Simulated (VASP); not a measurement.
# Mo3Pt4 in VASP: a series of runs

Runs on Mo3Pt4. Level: PBEsol. Tasks: single point.

Program: VASP 6.6.1. These are calculated values, not measurements. Logs are shortened: lines on timing, memory, paths and dates and some standing lists are left out, and cuts for length are marked.

## 1. The cell of the first run

The cell holds a slab with vacuum, 7 atoms: a = 2.745 Å, b = 3.933 Å, c = 16.263 Å, α = 90.00°, β = 90.00°, γ = 90.00°.

## 2. Single point, PBEsol

File INCAR:

```
SYSTEM = Mo3Pt4
  ALGO = Fast
  EDIFF = 1E-6
  ENCUT = 520
  GGA = PS
  ISIF = 2
  ISMEAR = 0
  LASPH = .True.
  LCHARG = .True.
  LELF = .True.
  LREAL = .False.
  LVHAR = .True.
  LWAVE = .False.
  NBANDS = 50
  NELM = 60
  PREC = Accurate
  SIGMA = 0.1
```

File KPOINTS:

```
k-points
0
Gamma
  13 9 1
  0 0 0
```

File POSCAR:

```
Mo3Pt4
1.0
    2.7447838642      0.0000000000      0.0000000000
    0.0000000000      3.9329385277      0.0000000000
    0.0000000000      0.0000000000     16.2630304595
Mo Pt
3 4
Direct
    0.5000000000      0.5000000000      0.2459566198
    0.0000000000      0.0000000000      0.5000000000
    0.5000000000      0.5000000000      0.7540433802
    0.0000000000      0.0000000000      0.3289604253
    0.5000000000      0.5000000000      0.4169961945
    0.5000000000      0.5000000000      0.5830038055
    0.0000000000      0.0000000000      0.6710395747
```

Potentials or basis: VASP PAW PBE potentials, release 64 (Mo_sv, Pt).

Command:

```sh
cat potpaw_PBE.64/Mo_sv/POTCAR potpaw_PBE.64/Pt/POTCAR > POTCAR
mpirun -np 1 vasp_std > vasp.out
```

OUTCAR:

```text
SYSTEM = Mo3Pt4
   EDIFF = 1E-6
   ENCUT = 520
   GGA = PS
   ISIF = 2
   ISMEAR = 0
   LASPH = .True.
   LREAL = .False.
   NELM = 60
   PREC = Accurate

 ion  position               nearest neighbor table
   1  0.500  0.500  0.246-   4 2.75   4 2.75   4 2.75   4 2.75   5 2.78
   2  0.000  0.000  0.500-   5 2.75   6 2.75   5 2.75   6 2.75   5 2.75   6 2.75   5 2.75   6 2.75
                             4 2.78   7 2.78
   3  0.500  0.500  0.754-   7 2.75   7 2.75   7 2.75   7 2.75   6 2.78
   4  0.000  0.000  0.329-   1 2.75   1 2.75   1 2.75   1 2.75   2 2.78   5 2.79   5 2.79   5 2.79
                             5 2.79
   5  0.500  0.500  0.417-   6 2.70   2 2.75   2 2.75   2 2.75   2 2.75   1 2.78   4 2.79   4 2.79
                             4 2.79   4 2.79
   6  0.500  0.500  0.583-   5 2.70   2 2.75   2 2.75   2 2.75   2 2.75   3 2.78   7 2.79   7 2.79
                             7 2.79   7 2.79
   7  0.000  0.000  0.671-   3 2.75   3 2.75   3 2.75   3 2.75   2 2.78   6 2.79   6 2.79   6 2.79
                             6 2.79

  LATTYP: Found a simple orthorhombic cell.
 ALAT       =     2.7447838642
 B/A-ratio  =     1.4328773129
 C/A-ratio  =     5.9250677883

  Lattice vectors:

 A1 = (   2.7447838642,   0.0000000000,   0.0000000000)
 A2 = (   0.0000000000,   3.9329385277,   0.0000000000)
 A3 = (   0.0000000000,   0.0000000000,  16.2630304595)

Analysis of symmetry for initial positions (statically):
=====================================================================
 Subroutine PRICEL returns:
 Original cell was already a primitive cell.

 Routine SETGRP: Setting up the symmetry group for a
 simple orthorhombic supercell.

 Subroutine GETGRP returns: Found  8 space group operations
 (whereof  8 operations were pure point group operations)
 out of a pool of  8 trial point group operations.

The static configuration has the point symmetry D_2h.

Analysis of symmetry for dynamics (positions and initial velocities):
=====================================================================
 Subroutine PRICEL returns:
 Original cell was already a primitive cell.

 Routine SETGRP: Setting up the symmetry group for a
 simple orthorhombic supercell.

 Subroutine GETGRP returns: Found  8 space group operations
 (whereof  8 operations were pure point group operations)
 out of a pool of  8 trial point group operations.

The dynamic configuration has the point symmetry D_2h.

 Subroutine INISYM returns: Found  8 space group operations
 (whereof  8 operations are pure point group operations),
 and found     1 'primitive' translations

[... 103 lines left out ...]
   NELM   =     60;   NELMIN=  2; NELMDL= -5     # of ELM steps
   EDIFF  = 0.1E-05   stopping-criterion for ELM
   LREAL  =      F    real-space projection
[... 7 lines left out ...]
   TEBEG  =    0.0;   TEEND  =   0.0 temperature during run
   PSTRESS=    0.0 pullay stress
   NELECT =      82.0000    total number of electrons
   NUPDOWN=      -1.0000    fix difference up-down
   EMIN   =  10.00;   EMAX   =-10.00  energy-range for DOS
   EFERMI =   0.00;   METHOD = LEGACY
   ISMEAR =     0;   SIGMA  =   0.10  broadening in eV -4-tet -1-fermi 0-gaus
   EFERMI_NEDOS =   21; number of points for ismear=-14 and -15
   IALGO  =     68    algorithm
   IMIX   =      4    mixing-type and parameters
     AMIX     =   0.40;   BMIX     =  1.00
     AMIX_MAG =   1.60;   BMIX_MAG =  1.00
  volume/ion in A,a.u.               =      25.08       169.25
  Fermi-wavevector in a.u.,A,eV,Ry     =   1.270195  2.400321 21.951588  1.613396
  Thomas-Fermi vector in A             =   2.403196
   LORBIT       =      0    0 simple, 1 ext, 2 COOP (PROOUT), +10 PAW based schemes
   GGA     = PS    functional components
   LHFCALC =     F    Hartree Fock is set to
   AEXX    =    0.0000 exact exchange contribution
   IVDW    =     0    specifies the selected vdW correction
   LEPSILON=     F    determine dielectric tensor
   LRPA    =     F    only Hartree local field effects (RPA)
 non-spin polarized calculation
 RMM-DIIS sequential band-by-band and
 Gauss-broadening in eV      SIGMA  =   0.10
  energy-cutoff  :      520.00
  volume of cell :      175.56
 maximum number of plane-waves:      4768
   NGX = 11   NGY = 15   NGZ = 61

 number of electron      81.9999986 magnetization

 Free energy of the ion-electron system (eV)
  ---------------------------------------------------
  ext. energy  EPLUGINS =         0.00000000
  ---------------------------------------------------
  free energy    TOTEN  =       -60.30259631 eV

  energy without entropy =      -60.25873176  energy(sigma->0) =      -60.28066403

 E-fermi :   5.8214     XC(G=0):  -9.5031

 val. band max:        5.8207820395   @ k =   0.1538   0.2222   0.0000
 cond. band min:       5.8215867261   @ k =   0.4615   0.2222   0.0000
 fundamental gap:      0.0008046866
 Fermi energy:         5.8214128267

 k-point     1 :       0.0000    0.0000    0.0000
  band No.  band energies     occupation
      1     -55.7051      2.00000
      2     -55.4704      2.00000
      3     -55.4704      2.00000
      4     -29.8796      2.00000
      5     -29.8467      2.00000
      6     -29.6803      2.00000
[... 1261 lines left out ...]
     49       7.0057      0.00000
     50       7.1454      0.00000

 [... further k-points ...]

------------------------ aborting loop because EDIFF is reached ----------------------------------------

  FORCE on cell =-STRESS in cart. coord.  units (eV):
  Direction    XX          YY          ZZ          XY          YZ          ZX
  --------------------------------------------------------------------------------------
  -------------------------------------------------------------------------------------
  Total       -8.2981472     -6.8919576     -6.4451103     -0.0000000      0.0000000      0.0000000
  in kB      -75.7294722    -62.8964878    -58.8185278     -0.0000000      0.0000000      0.0000000
  external PRESSURE =     -65.8148293 kB  Pullay stress =       0.0000000 kB

 VOLUME and BASIS-vectors are now :
 -----------------------------------------------------------------------------
  energy-cutoff  :      520.00
  volume of cell :      175.56
      direct lattice vectors                 reciprocal lattice vectors
     2.744783864  0.000000000  0.000000000     0.364327411  0.000000000  0.000000000
     0.000000000  3.932938528  0.000000000     0.000000000  0.254262810  0.000000000
     0.000000000  0.000000000 16.263030460     0.000000000  0.000000000  0.061489155

 POSITION                                       TOTAL-FORCE (eV/Angst)
 -----------------------------------------------------------------------------------
      1.37239      1.96647      4.00000         0.000000     -0.000000      1.945550
      0.00000      0.00000      8.13152         0.000000     -0.000000      0.000000
      1.37239      1.96647     12.26303         0.000000      0.000000     -1.945550
      0.00000      0.00000      5.34989        -0.000000     -0.000000     -1.615292
      1.37239      1.96647      6.78162         0.000000     -0.000000     -0.295758
      1.37239      1.96647      9.48141         0.000000     -0.000000      0.295758
      0.00000      0.00000     10.91314         0.000000     -0.000000      1.615292
 -----------------------------------------------------------------------------------
    total drift:                               -0.000000      0.000000      0.000000

  FREE ENERGIE OF THE ION-ELECTRON SYSTEM (eV)
  ---------------------------------------------------
  free  energy   TOTEN  =       -60.3025963098 eV

  energy  without entropy=      -60.2587317600  energy(sigma->0) =      -60.28066403
```

stdout:

```text
POSCAR found type information on POSCAR MoPt
 POSCAR found :  2 types and       7 ions
 scaLAPACK will be used
 -----------------------------------------------------------------------------
|                                                                             |
|                                                                             |
|     You enforced a specific xc type in the INCAR file but a different       |
|     I HOPE YOU KNOW WHAT YOU ARE DOING!                                     |
|                                                                             |
 -----------------------------------------------------------------------------

 LDA part: xc-table for (Slater+PW92), standard interpolation
 POSCAR, INCAR and KPOINTS ok, starting setup
 FFT: planning ... GRIDC
 FFT: planning ... GRID_SOFT
 FFT: planning ... GRID
 WAVECAR not read
 entering main loop
```

Wall time 8.2 min (1 thread of AMD EPYC 7R13 (Zen 3), shared host); peak memory 0.38 GiB.

What came out:

```yaml
Free_energy: -60.3026 eV
Largest_force: 1.946 eV/Å
Band_gap_on_the_k_mesh: zero (bands 41 and 42 overlap by 1.87 eV)
```

Forces in eV/Å, atoms in the order of the input:
```
Mo   0.000  0.000  1.946
Mo   0.000  0.000  0.000
Mo   0.000  0.000 -1.946
Pt   0.000  0.000 -1.615
Pt   0.000  0.000 -0.296
Pt   0.000  0.000  0.296
Pt   0.000  0.000  1.615
```

Levels at points of the mesh, in eV from the Fermi level:
```tsv
k point	band 39	band 40	band 41	band 42	band 43	band 44	band 45	band 46
(0.00, 0.00, 0.00)	-1.50	-1.01	-0.98	-0.85	-0.27	0.01	0.76	1.12
```

Caveat: there is no dipole correction, which matters where the two faces differ; the PAW data sets were made with another functional, which shifts forces and pressure a little; spin-orbit coupling is left out, which moves the levels of the heavy elements.

## 3. Single point, PBEsol

This run uses another cell than the first one.

File INCAR:

```
ALGO = Fast
DIPOL = 0.5 0.5 0.500
EDIFF = 1E-6
ENCUT = 520
GGA = PS
IDIPOL = 3
ISIF = 2
ISMEAR = 0
LASPH = True
LCHARG = True
LDIPOL = True
LELF = True
LREAL = False
LVACPOTAV = True
LVHAR = True
LWAVE = False
NBANDS = 50
NELM = 60
PREC = Accurate
SIGMA = 0.1
```

File KPOINTS:

```
k-points
0
Gamma
  13 9 1
```

File POSCAR:

```
Mo3Pt4
1.0
    2.7447838642      0.0000000000      0.0000000000
    0.0000000000      3.9329385277      0.0000000000
    0.0000000000      0.0000000000     23.2630304595
Mo Pt
3 4
Direct
    0.5000000000      0.5000000000      0.3223999561
    0.0000000000      0.0000000000      0.5000000000
    0.5000000000      0.5000000000      0.6776000439
    0.0000000000      0.0000000000      0.3804273666
    0.5000000000      0.5000000000      0.4419725895
    0.5000000000      0.5000000000      0.5580274105
    0.0000000000      0.0000000000      0.6195726334
```

Potentials or basis: VASP PAW PBE potentials, release 64 (Mo_sv, Pt).

Command:

```sh
cat potpaw_PBE.64/Mo_sv/POTCAR potpaw_PBE.64/Pt/POTCAR > POTCAR
mpirun -np 1 vasp_std > vasp.out
```

OUTCAR:

```text
EDIFF = 1E-6
   ENCUT = 520
   GGA = PS
   ISIF = 2
   ISMEAR = 0
   LASPH = True
   LREAL = False
   NELM = 60
   PREC = Accurate

 ion  position               nearest neighbor table
   1  0.500  0.500  0.322-   4 2.75   4 2.75   4 2.75   4 2.75   5 2.78
   2  0.000  0.000  0.500-   5 2.75   6 2.75   5 2.75   6 2.75   5 2.75   6 2.75   5 2.75   6 2.75
                             4 2.78   7 2.78
   3  0.500  0.500  0.678-   7 2.75   7 2.75   7 2.75   7 2.75   6 2.78
   4  0.000  0.000  0.380-   1 2.75   1 2.75   1 2.75   1 2.75   2 2.78   5 2.79   5 2.79   5 2.79
                             5 2.79
   5  0.500  0.500  0.442-   6 2.70   2 2.75   2 2.75   2 2.75   2 2.75   1 2.78   4 2.79   4 2.79
                             4 2.79   4 2.79
[... 1494 lines left out ...]
  external PRESSURE =     -46.0142566 kB  Pullay stress =       0.0000000 kB

 VOLUME and BASIS-vectors are now :
 -----------------------------------------------------------------------------
  energy-cutoff  :      520.00
  volume of cell :      251.13
      direct lattice vectors                 reciprocal lattice vectors
     2.744783864  0.000000000  0.000000000     0.364327411  0.000000000  0.000000000
     0.000000000  3.932938528  0.000000000     0.000000000  0.254262810  0.000000000
     0.000000000  0.000000000 23.263030460     0.000000000  0.000000000  0.042986661

 POSITION                                       TOTAL-FORCE (eV/Angst)
 -----------------------------------------------------------------------------------
      1.37239      1.96647      7.50000        -0.000000     -0.000000      1.938198
      0.00000      0.00000     11.63152         0.000000     -0.000000      0.000000
      1.37239      1.96647     15.76303         0.000000     -0.000000     -1.938198
      0.00000      0.00000      8.84989        -0.000000      0.000000     -1.610716
      1.37239      1.96647     10.28162         0.000000      0.000000     -0.301463
      1.37239      1.96647     12.98141        -0.000000      0.000000      0.301463
      0.00000      0.00000     14.41314         0.000000     -0.000000      1.610716
 -----------------------------------------------------------------------------------
    total drift:                               -0.000000      0.000000     -0.000000

  FREE ENERGIE OF THE ION-ELECTRON SYSTEM (eV)
  ---------------------------------------------------
  free  energy   TOTEN  =       -60.3039259630 eV

  energy  without entropy=      -60.2588402476  energy(sigma->0) =      -60.28138311

 vacuum level on the upper side and lower side of the slab         7.112         7.112
```

stdout:

```text
POSCAR found type information on POSCAR MoPt
 POSCAR found :  2 types and       7 ions
 scaLAPACK will be used
 -----------------------------------------------------------------------------
[... 23 lines left out ...]
|     Did not find any points to average over, which means that no vacuum     |
|     field-free region was found. Please increase the size of  your cell     |
|     in the dimension of the dipole correction to obtain accurate            |
|     workfunction values.                                                    |
|                                                                             |
 -----------------------------------------------------------------------------
```

Wall time 14 min (1 thread of AMD EPYC 7R13 (Zen 3), shared host); peak memory 0.51 GiB.

Results:

```yaml
Free_energy: -60.3039 eV
Largest_force: 1.938 eV/Å
Band_gap_on_the_k_mesh: zero (bands 41 and 42 overlap by 1.87 eV)
```

Forces in eV/Å, atoms in the order of the input:
```
Mo   0.000  0.000  1.938
Mo   0.000  0.000  0.000
Mo   0.000  0.000 -1.938
Pt   0.000  0.000 -1.611
Pt   0.000  0.000 -0.301
Pt   0.000  0.000  0.301
Pt   0.000  0.000  1.611
```

Caveat: the PAW data sets were made with another functional, which shifts forces and pressure a little; spin-orbit coupling is left out, which moves the levels of the heavy elements.
